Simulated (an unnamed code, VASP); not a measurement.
# ZrSe2 in two plane-wave programs

One calculation is typed for both programs; each brings its own data sets and cutoff. How far apart do they land? Other levels of theory on this material are compared in a session of their own.

Calculated with the unnamed code; plane waves, with VASP 6.6.1 beside it; band structure at PBE and band structure at PBE, spin-orbit coupling.

**1. The structure**

Symmetry: P-3m1, No. 164, trigonal system. Conventional cell: a = 3.811 Å, b = 3.811 Å, c = 6.400 Å, α = 90.00°, β = 90.00°, γ = 120.00°. Zr has 6 Se at 2.70 Å nearest. Se has 3 Zr at 2.70 Å nearest. Farther neighbours and most contacts between anions are not listed.

As a file:

```
Zr Se
1.0
     3.81115    0.00000    0.00000
    -1.90558    3.30055    0.00000
     0.00000    0.00000    6.39991
Zr Se
1 2
Direct
  0.00000 0.00000 0.00000
  0.66667 0.33333 0.75588
  0.33333 0.66667 0.24412
```

**2. VASP: band structure, PBE**

Levels along a path test the potential and the projectors away from the mesh points.

Lines of VASP's logs that name or quote its potential files are left out.

File INCAR:

```
SYSTEM = ZrSe2
PREC = Accurate
ENCUT = 400
EDIFF = 1E-06
NELM = 100
ISMEAR = 0
SIGMA = 0.02
LREAL = .FALSE.
ALGO = Normal
GGA = PE
NBANDS = 25
LORBIT = 11
LWAVE = .FALSE.
LCHARG = .FALSE.
KPAR = 4
```

File POSCAR:

```
ZrSe2
1.0
    3.8111525102      0.0000000000      0.0000000000
   -1.9055762551      3.3005548915      0.0000000000
    0.0000000000      0.0000000000      6.3999068900
Zr Se
1 2
Direct
    0.0000000000      0.0000000000      0.0000000000
    0.6666666700      0.3333333300      0.7558824100
    0.3333333300      0.6666666700      0.2441175900
```

File KPOINTS:

```
Automatic mesh
0
Gamma
4 4 2
0 0 0
```

File KPOINTS_OPT:

```
Line mode
16
Line-mode
Reciprocal
  0.00000000   0.00000000   0.00000000 GAMMA
  0.50000000   0.00000000   0.00000000 M

  0.50000000   0.00000000   0.00000000 M
  0.33333333   0.33333333   0.00000000 K

  0.33333333   0.33333333   0.00000000 K
  0.00000000   0.00000000   0.00000000 GAMMA

  0.00000000   0.00000000   0.00000000 GAMMA
  0.00000000   0.00000000   0.50000000 A

  0.00000000   0.00000000   0.50000000 A
  0.50000000   0.00000000   0.50000000 L

  0.50000000   0.00000000   0.50000000 L
  0.33333333   0.33333333   0.50000000 H

  0.33333333   0.33333333   0.50000000 H
  0.00000000   0.00000000   0.50000000 A

  0.50000000   0.00000000   0.50000000 L
  0.50000000   0.00000000   0.00000000 M

  0.33333333   0.33333333   0.00000000 K
  0.33333333   0.33333333   0.50000000 H
```

PAW data sets: Zr_sv and Se (PBE family, release 64).

The run is started by

```console
mpirun -np 4 vasp_std
```

Numbers of over 12 decimals in the logs are rounded to 6 here.

The log of the run:

```text
[banner, memory and clock lines left out]
running    4 mpi-ranks, on    1 nodes
 distrk:  each k-point on    1 cores,    4 groups
 distr:  one band on    1 cores,    1 groups

 POSCAR found type information on POSCAR ZrSe
 POSCAR found :  2 types and       3 ions
 LDA part: xc-table for (Slater+PW92), standard interpolation
 POSCAR, INCAR and KPOINTS ok, starting setup
 FFT: planning ... GRIDC
 FFT: planning ... GRID_SOFT
 FFT: planning ... GRID
 WAVECAR not read
 entering main loop
       N       E                     dE             d eps       ncg     rms          rms(c)
DAV:   1     0.141583749333E+03    0.14158E+03   -0.97214E+03   400   0.714E+02
DAV:   2    -0.131731904785E+02   -0.15476E+03   -0.14979E+03   497   0.203E+02
DAV:   3    -0.209561936383E+02   -0.77830E+01   -0.76984E+01   598   0.406E+01
DAV:   4    -0.212169493372E+02   -0.26076E+00   -0.26038E+00   544   0.600E+00
DAV:   5    -0.212203334781E+02   -0.33841E-02   -0.33840E-02   554   0.643E-01    0.128E+01
DAV:   6    -0.195444216571E+02    0.16759E+01   -0.36544E+00   430   0.935E+00    0.508E+00
DAV:   7    -0.194803593643E+02    0.64062E-01   -0.29424E-01   463   0.268E+00    0.249E+00
DAV:   8    -0.194783804374E+02    0.19789E-02   -0.58609E-02   500   0.125E+00    0.461E-01
DAV:   9    -0.194794263800E+02   -0.10459E-02   -0.69888E-03   435   0.458E-01    0.208E-01
DAV:  10    -0.194797131796E+02   -0.28680E-03   -0.71676E-04   479   0.152E-01    0.765E-02
DAV:  11    -0.194797170593E+02   -0.38797E-05   -0.30613E-05   506   0.262E-02    0.254E-02
DAV:  12    -0.194797386654E+02   -0.21606E-04   -0.32631E-05   427   0.252E-02    0.908E-03
DAV:  13    -0.194797401090E+02   -0.14435E-05   -0.93795E-07   453   0.438E-03    0.373E-03
DAV:  14    -0.194797406230E+02   -0.51408E-06   -0.12989E-06   403   0.484E-03
   1 F= -.19479741E+02 E0= -.19479741E+02  d E =-.114322E-37
 Start KPOINTS_OPT (optional k-point list driver)
k-point batch [1-8\144]
       N       E                     dE             ncg
DAV:   1    -0.636714602861E+03   -0.15602E+04      400
DAV:   2    -0.189163544251E+04   -0.12549E+04      537
DAV:   3    -0.195648080613E+04   -0.64845E+02      653
DAV:   4    -0.195735683154E+04   -0.87603E+00      520
DAV:   5    -0.195736506987E+04   -0.82383E-02      590
DAV:   6    -0.195736523331E+04   -0.16344E-03      544
DAV:   7    -0.195736524100E+04   -0.76875E-05      511
DAV:   8    -0.195736524150E+04   -0.50511E-06      376
[...]
k-point batch [137-144\144]
       N       E                     dE             ncg
DAV:   1    -0.902722360026E+03   -0.70825E+04      416
DAV:   2    -0.197117672899E+04   -0.10685E+04      494
DAV:   3    -0.202746666290E+04   -0.56290E+02      668
DAV:   4    -0.202847749082E+04   -0.10108E+01      447
DAV:   5    -0.202849651739E+04   -0.19027E-01      555
DAV:   6    -0.202849667266E+04   -0.15527E-03      486
DAV:   7    -0.202849667747E+04   -0.48109E-05      440
DAV:   8    -0.202849667766E+04   -0.18384E-06      348
```

Hardware: 4 MPI ranks of Intel Xeon 6975P-C (Granite Rapids), shared host.

From OUTCAR (step 2):

```text
ion  position               nearest neighbor table
   1  0.000  0.000  0.000-   2 2.70   3 2.70   3 2.70   2 2.70   2 2.70   3 2.70
   2  0.667  0.333  0.756-   1 2.70   1 2.70   1 2.70
   3  0.333  0.667  0.244-   1 2.70   1 2.70   1 2.70

  LATTYP: Found a hexagonal cell.
 ALAT       =     3.8111525102
 C/A-ratio  =     1.6792576190

 Subroutine GETGRP returns: Found 12 space group operations
 (whereof 12 operations were pure point group operations)

The static configuration has the point symmetry D_3d.

 Found      8 irreducible k-points:

   k-points           NKPTS =      8   k-points in BZ     NKDIM =      8   number of bands    NBANDS=     25

   dimension x,y,z NGX =    28 NGY =   28 NGZ =   42
   dimension x,y,z NGXF=    56 NGYF=   56 NGZF=   84

   ENCUT  =  400.0 eV  29.40 Ry    5.42 a.u.   6.22  6.22 10.44*2*pi/ulx,y,z

   NELECT =      24.0000    total number of electrons

 k-points in reciprocal lattice and weights: Automatic mesh
   0.00000000  0.00000000  0.00000000       0.031
   0.25000000 -0.00000000  0.00000000       0.188
   0.50000000 -0.00000000  0.00000000       0.094
   0.25000000  0.25000000  0.00000000       0.188
   0.00000000  0.00000000  0.50000000       0.031
   0.25000000 -0.00000000  0.50000000       0.188
   0.50000000 -0.00000000  0.50000000       0.094
   0.25000000  0.25000000  0.50000000       0.188

 average (electrostatic) potential at core
       1 -80.7116       2 -53.6871       3 -53.6871

 E-fermi :   4.0330

 k-point     1 :       0.0000    0.0000    0.0000
  band No.  band energies     occupation
    ...
      8       1.2099      2.00000
      9       1.2099      2.00000
     10       3.7036      2.00000
     11       3.8213      2.00000
     12       3.8213      2.00000
     13       4.8755      0.00000
     14       4.8755      0.00000
     15       5.3708      0.00000
     16       8.1679      0.00000
     17       8.1679      0.00000
    ...

 k-point     2 :       0.2500   -0.0000    0.0000
  band No.  band energies     occupation
    ...
      8       0.6914      2.00000
      9       1.2007      2.00000
     10       1.4207      2.00000
     11       2.7961      2.00000
     12       3.2389      2.00000
     13       4.6936      0.00000
     14       5.9363      0.00000
     15       6.1022      0.00000
     16       7.9363      0.00000
     17       8.2359      0.00000
    ...

 k-point     3 :       0.5000   -0.0000    0.0000
  band No.  band energies     occupation
    ...
      8       0.9165      2.00000
      9       1.2502      2.00000
     10       1.3878      2.00000
     11       1.8703      2.00000
     12       2.5933      2.00000
     13       4.3965      0.00000
     14       6.3099      0.00000
     15       6.6428      0.00000
     16       8.6445      0.00000
     17       8.7581      0.00000
    ...

  Total        0.4791196      0.4791196      0.5814298     -0.0000000      0.0000000     -0.0000000
  in kB        9.5353709      9.5353709     11.5715343     -0.0000000      0.0000000     -0.0000000
  external PRESSURE =      10.2140920 kB  Pullay stress =       0.0000000 kB

  energy-cutoff  :      400.00
  volume of cell :       80.50
      direct lattice vectors                 reciprocal lattice vectors
     3.811152510  0.000000000  0.000000000     0.262387820  0.151489679  0.000000000
    -1.905576255  3.300554892  0.000000000     0.000000000  0.302979357  0.000000000
     0.000000000  0.000000000  6.399906890     0.000000000  0.000000000  0.156252273

 POSITION                                       TOTAL-FORCE (eV/Angst)
 -----------------------------------------------------------------------------------
      0.00000      0.00000      0.00000         0.000000      0.000000      0.000000
      1.90558      1.10018      4.83758         0.000000      0.000000     -0.091946
     -0.00000      2.20037      1.56233        -0.000000     -0.000000      0.091946
 -----------------------------------------------------------------------------------
    total drift:                                0.000000      0.000000      0.000000

  FREE ENERGIE OF THE ION-ELECTRON SYSTEM (eV)
  ---------------------------------------------------
  free  energy   TOTEN  =       -19.4797406230 eV

  energy  without entropy=      -19.4797406230  energy(sigma->0) =      -19.47974062

 total charge
# of ion       s       p       d       tot
------------------------------------------
    1        2.165   6.009   1.433   9.607
    2        1.459   2.411   0.026   3.896
    3        1.459   2.411   0.026   3.896
--------------------------------------------------
tot          5.083  10.832   1.484  17.399

[... 3 further parts left out ...]
```

The run ends at a pressure of 1.02 GPa, with forces up to 0.092 eV/Å.

**3. The unnamed code: band structure, PBE**

The unnamed code runs on its default PAW (the set named soft_2) files.

The same cell, functional, mesh and smearing now go to the unnamed code, which takes its cutoff from its data sets.

File input.yaml:

```yaml
crystal:
  lattice:
    - [3.8111525102, 0.0, 0.0]
    - [-1.9055762551, 3.3005548915, 0.0]
    - [0.0, 0.0, 6.39990689]
  atoms:
    - { symbol: Zr, position: [0.0, 0.0, 0.0] }
    - { symbol: Se, position: [0.66666667, 0.33333333, 0.75588241] }
    - { symbol: Se, position: [0.33333333, 0.66666667, 0.24411759] }
hamiltonian:
  xc: pbe
  pseudopotentials: { kind: paw }
kpoints:
  mp_grid: { grid: [4, 4, 2] }
  band_path:
    path:
      - [0.0, 0.0, 0.0]
      - [0.13333, 0.0, 0.0]
      - [0.3, 0.0, 0.0]
      - [0.46667, 0.0, 0.0]
      - [0.46667, 0.06667, 0.0]
      - [0.41111, 0.17778, 0.0]
      - [0.35556, 0.28889, 0.0]
      - [0.28889, 0.28889, 0.0]
      - [0.17778, 0.17778, 0.0]
      - [0.06667, 0.06667, 0.0]
      - [0.0, 0.0, 0.03333]
      - [0.0, 0.0, 0.2]
      - [0.0, 0.0, 0.36667]
      - [0.0, 0.0, 0.5]
      - [0.16667, 0.0, 0.5]
      - [0.3, 0.0, 0.5]
      - [0.46667, 0.0, 0.5]
      - [0.5, 0.0, 0.5]
      - [0.46667, 0.06667, 0.5]
      - [0.41111, 0.17778, 0.5]
      - [0.35556, 0.28889, 0.5]
      - [0.28889, 0.28889, 0.5]
      - [0.17778, 0.17778, 0.5]
      - [0.06667, 0.06667, 0.5]
      - [0.5, 0.0, 0.46667]
      - [0.5, 0.0, 0.3]
      - [0.5, 0.0, 0.13333]
      - [0.33333, 0.33333, 0.0]
      - [0.33333, 0.33333, 0.16667]
      - [0.33333, 0.33333, 0.33333]
      - [0.33333, 0.33333, 0.5]
    npoints: 1
scf:
  occupations: { method: gaussian, width: 0.02 }
  n_extra_bands: 7
output:
  forces: true
  stress: true
  eigenvalues: true
  write_density: true
  write_potential: true
  elf: true
  volumetric_format: npy
```

The run is started by

```console
dft run input.yaml --threads 2 --pin off --max-ram 4608MiB --backend cpu --events-out ev --progress --plain --runs-dir out
```

The log of the run:

```text
scf.n_extra_bands = 7 over 22 filled bands (N_el = 44.0): the run solves 29 bands
Engine: dft, x86_64-unknown-linux-gnu
Pseudopotentials: kind: paw
Pseudopotential: Zr, paw, valence charge 12, recommended cutoff 420 eV (normal), Zr.paw
Pseudopotential: Se, paw, valence charge 16, recommended cutoff 420 eV (normal), Se.paw
Functional definition: PBE
  parameter kappa = 0.804
  parameter beta = 0.066725
  exchange = pbe_x(kappa = kappa, mu = beta*pi^2/3)
  correlation = pbe_c(beta = beta)
Crystal: 3 atoms, lattice volume = 80.504 Å³
Basis set: ecut = 420 eV, 1581 PW (Γ), exchange–correlation on 54×54×90 points (8 copies of the dense FFT grid, shifted against one another)
Bands: 29, of which v1, the nominal top of the filled ones, is band 22 counted from 1 (21 counted from 0)
Symmetry: 12 space group operations
Space group: P-3m1 (ITA 164), of the structure as read, at distance tolerance 4.3e-5 Å
k-points: 8 of 32
Non-local potential: Zr, projectors of the file, l = 0: 3, l = 1: 2, l = 2: 2, l = 3: 2
Non-local potential: Se, projectors of the file, l = 0: 2, l = 1: 2, l = 2: 3, l = 3: 1
PAW form: soft (Blöchl's): semilocal exchange-correlation on the pseudo side does not see the compensation charge
PAW one-centre angular grid: Zr, 590 points (default); XC on 64 Gauss nodes
PAW one-centre angular grid: Se, 590 points (default); XC on 64 Gauss nodes
Initial density: superposition of atomic densities (neutral atoms: chi_scale 0, normalization atom), corrected by the library's trained network
Initial wavefunctions: pseudopotential atomic-orbital guess
Functional: x = pbe(κ = 0.804, μ = 0.219515), c = pbe(β = 0.066725)
SCF iter   1: F=—  HF=-15125.957821 eV  |F-HF|=—  |Δ(HF+E_count)|=         —  Δρ=2.55e-3  dr2=1.12e-2  ethr=1.77e-3  ⟨swp⟩=6.2  Hψ=910  notcnv=0
preconditioner: auto → Resta (q_TF=auto, 2.467 Å⁻¹)  ε∞=4.4  [insulator: Δε(μ)=0.450 eV  Ē_g=8.915 eV  σ=0.020 eV  W_gap=1.00  n_scr=22 (ndim 8)  ℏωp=16.6 eV  f_vac=0.100  D(μ)=0.00/eV (n_scr^D=0)  ε∞_Penn≈4.4]
SCF iter   2: F=—  HF=-15125.955907 eV  |F-HF|=—  |Δ(HF+E_count)|=   1.91e-3  Δρ=9.50e-4  dr2=7.72e-4  ethr=2.55e-5  ⟨swp⟩=2.1  Hψ=377  notcnv=0  defer=12
SCF iter   3: F=—  HF=-15125.955855 eV  |F-HF|=—  |Δ(HF+E_count)|=   5.16e-5  Δρ=5.32e-4  dr2=2.27e-4  ethr=1.76e-6  ⟨swp⟩=2.6  Hψ=401  notcnv=0  defer=12
SCF iter   4: F=—  HF=-15125.955906 eV  |F-HF|=—  |Δ(HF+E_count)|=   5.01e-5  Δρ=1.14e-4  dr2=9.20e-6  ethr=5.17e-7  ⟨swp⟩=2.0  Hψ=287  notcnv=0  defer=12
SCF iter   5: F=—  HF=-15125.955886 eV  |F-HF|=—  |Δ(HF+E_count)|=   1.98e-5  Δρ=3.55e-5  dr2=9.88e-7  ethr=2.09e-8  ⟨swp⟩=3.0  Hψ=415  notcnv=0  defer=12
SCF iter   6: F=-15125.955887 eV  HF=-15125.955887 eV  |F-HF|=8.61e-8  |Δ(HF+E_count)|=   1.08e-6  Δρ=8.91e-6  dr2=5.67e-8  ethr=2.27e-10  ⟨swp⟩=10.1  Hψ=1618  notcnv=0
SCF 1 converged in 6 iterations: F = -15125.955887 eV  dr2 = 5.67e-8
  greatest PAW one-centre occupation: 1.000 electrons in one spin orbital (limit 2), on the Se atom at site 2 (counted from 0), in its partial waves of l = 2
NSCF: frozen V_eff on 31 k-points
SCF converged after 6 iterations
Free energy (F): -15125.955887 eV
Harris-Foulkes:  -15125.955887 eV  (|F-HF|=8.61e-8)
Internal energy: -15125.955887 eV  (E = F + TS)
E sigma→0 (E₀):  -15125.955887 eV
Fermi energy:    8.304904 eV
--- Per-component energies (eV) ---
  E_band       = -920.500344
  E_kinetic    = 569.927488
  E_local      = -6094.172733  (includes V_loc(G=0)·N_el)
  E_nonlocal   = -1114.372538
  E_hartree    = 2873.309156
  E_xc         = -371.026252
  E_vxc        = -388.407794  (∫ρ·V_xc dr)
  E_paw        = -6775.142034  (= ΣΔE_a)
  E_vpaw       = 359.901235  (= ΣTr[D̂ρ^β])
  E_aug_tail   = -0.001170  (compensation charges beyond the density's cutoff)
  E_ewald      = -4214.477804
  E_smearing   = -0.000000  (= −TS)
  E_closure    = -0.000000  (closes the sum)
  Σ components = -15125.955887   (vs F -15125.955887, Δ=0.00e0)
--- Forces (eV/Å), atoms counted from 1 ---
  atom   1  Zr     0.00000000    -0.00000000     0.00000000
  atom   2  Se     0.00000000     0.00000000    -0.07317479
  atom   3  Se     0.00000000    -0.00000000     0.07317479
  max |Σ_I F_I| component: 1.33e-31 eV/Å
--- Stress (GPa, compression-positive) ---
        0.902244       0.000000       0.000000
        0.000000       0.902244       0.000000
        0.000000       0.000000       1.113708
  P = ⅓ Tr σ = 0.9727 GPa (9.727 kbar)
--- Band table (eV; the first three rows and the last of 8) ---
  k-point 0: bands = [... 18 lower, 5.4993, 7.9908, 8.1076, 8.1076, 9.1668, 9.1668, 9.6601, 12.4535, ... 3 higher]
  k-point 1: bands = [... 18 lower, 5.5310, 6.2436, 7.9919, 7.9919, 9.1488, 9.1488, 10.0253, 12.7363, ... 3 higher]
  k-point 2: bands = [... 18 lower, 5.4895, 5.7094, 7.0846, 7.5241, 8.9832, 10.2257, 10.3919, 12.2250, ... 3 higher]
  k-point 7: bands = [... 18 lower, 5.5544, 5.7594, 6.0803, 6.6447, 9.7017, 9.9862, 10.7549, 12.1925, ... 3 higher]
```

The job ended after 0.86 s (2 threads of Intel Xeon 6975P-C (Granite Rapids), shared host; peak memory 0.4 GiB).

Reading the cycles: dr2 is the Hartree energy of the density residual (eV), the measure of convergence; HF is the Harris–Foulkes estimate of the energy, which meets the free energy F at convergence.

**4. Comparison**

Known differences besides the potentials themselves: the data sets hold 44 valence electrons in the unnamed code (default PAW (the set named soft_2) files) and 24 in VASP; the cutoff is 420 eV in the unnamed code and 400 eV in VASP; VASP leaves aspherical gradient terms in its spheres out (LASPH is not set), the unnamed code keeps them. Total energies have different zeros and are not compared.

Compared:

| quantity | unnamed code | VASP | difference |
| --- | --- | --- | --- |
| pressure (GPa) | 0.97 | 1.02 | -0.05 |
| gap over the path points (eV) | 0.395 | 0.391 | +0.004 |

Forces (eV/Å; atoms numbered as in POSCAR):

| atom | unnamed code x, y, z | VASP x, y, z |
| --- | --- | --- |
| Zr1 | 0.000, 0.000, 0.000 | 0.000, 0.000, 0.000 |
| Se2 | 0.000, 0.000, -0.073 | 0.000, 0.000, -0.092 |
| Se3 | 0.000, 0.000, 0.073 | 0.000, 0.000, 0.092 |

Levels at points of the path, from each program's valence-band top (eV; 4 filled, then empty):

| k (reciprocal lattice) | unnamed code | VASP |
| --- | --- | --- |
| 0.000 0.000 0.000 | -2.61 -0.12 0.00 0.00 1.06 1.06 1.55 | -2.61 -0.12 0.00 0.00 1.05 1.05 1.55 |
| 0.133 0.000 0.000 | -2.52 -1.21 -0.53 -0.10 1.11 1.61 1.84 | -2.52 -1.21 -0.53 -0.10 1.10 1.61 1.84 |
| 0.300 0.000 0.000 | -2.99 -2.38 -1.14 -0.93 0.78 2.25 2.48 | -2.99 -2.38 -1.14 -0.93 0.77 2.25 2.48 |
| 0.467 0.000 0.000 | -2.58 -2.43 -1.91 -1.23 0.58 2.48 2.82 | -2.58 -2.43 -1.91 -1.23 0.58 2.48 2.82 |
| 0.467 0.067 0.000 | -2.55 -2.41 -1.89 -1.47 0.78 2.48 2.79 | -2.55 -2.41 -1.89 -1.48 0.78 2.48 2.78 |
| 0.411 0.178 0.000 | -2.50 -2.33 -2.29 -1.72 1.40 2.49 2.61 | -2.50 -2.34 -2.29 -1.72 1.40 2.49 2.61 |
| 0.356 0.289 0.000 | -3.24 -2.23 -2.23 -1.72 1.70 2.54 2.56 | -3.25 -2.23 -2.23 -1.72 1.69 2.53 2.56 |
| 0.289 0.289 0.000 | -3.08 -2.32 -2.26 -1.63 1.69 2.47 2.57 | -3.08 -2.32 -2.26 -1.64 1.68 2.47 2.56 |
| 0.178 0.178 0.000 | -3.11 -2.29 -1.84 -0.78 1.31 2.03 2.64 | -3.12 -2.29 -1.84 -0.78 1.30 2.03 2.63 |
| 0.067 0.067 0.000 | -2.55 -0.94 -0.50 -0.09 1.26 1.38 1.80 | -2.55 -0.94 -0.50 -0.09 1.26 1.38 1.80 |

The forces differ by 8.8 meV/Å r.m.s., which is 20.4 % of the r.m.s. force of 0.04 eV/Å (both taken over all components). Among the levels compared at these points, filled levels agree within 4 meV and empty ones within 6 meV. The unnamed code's pressure holds a Pulay correction of 0.02 GPa; VASP's holds none.

(Part 1 of 2 ends here.)

[Lines on the potential files, build, host, timing and source positions are cut from VASP's logs without a mark.]

[Logs are printed without paths, hosts, clocks, repeated set-up lines and the standing remarks that a program may print on its own settings, such as how far it seeks lower states.]

[Hosts, paths, dates, database ids (printed as entryN), source tags and the programs' standing remarks are cut or masked in the printed files.]
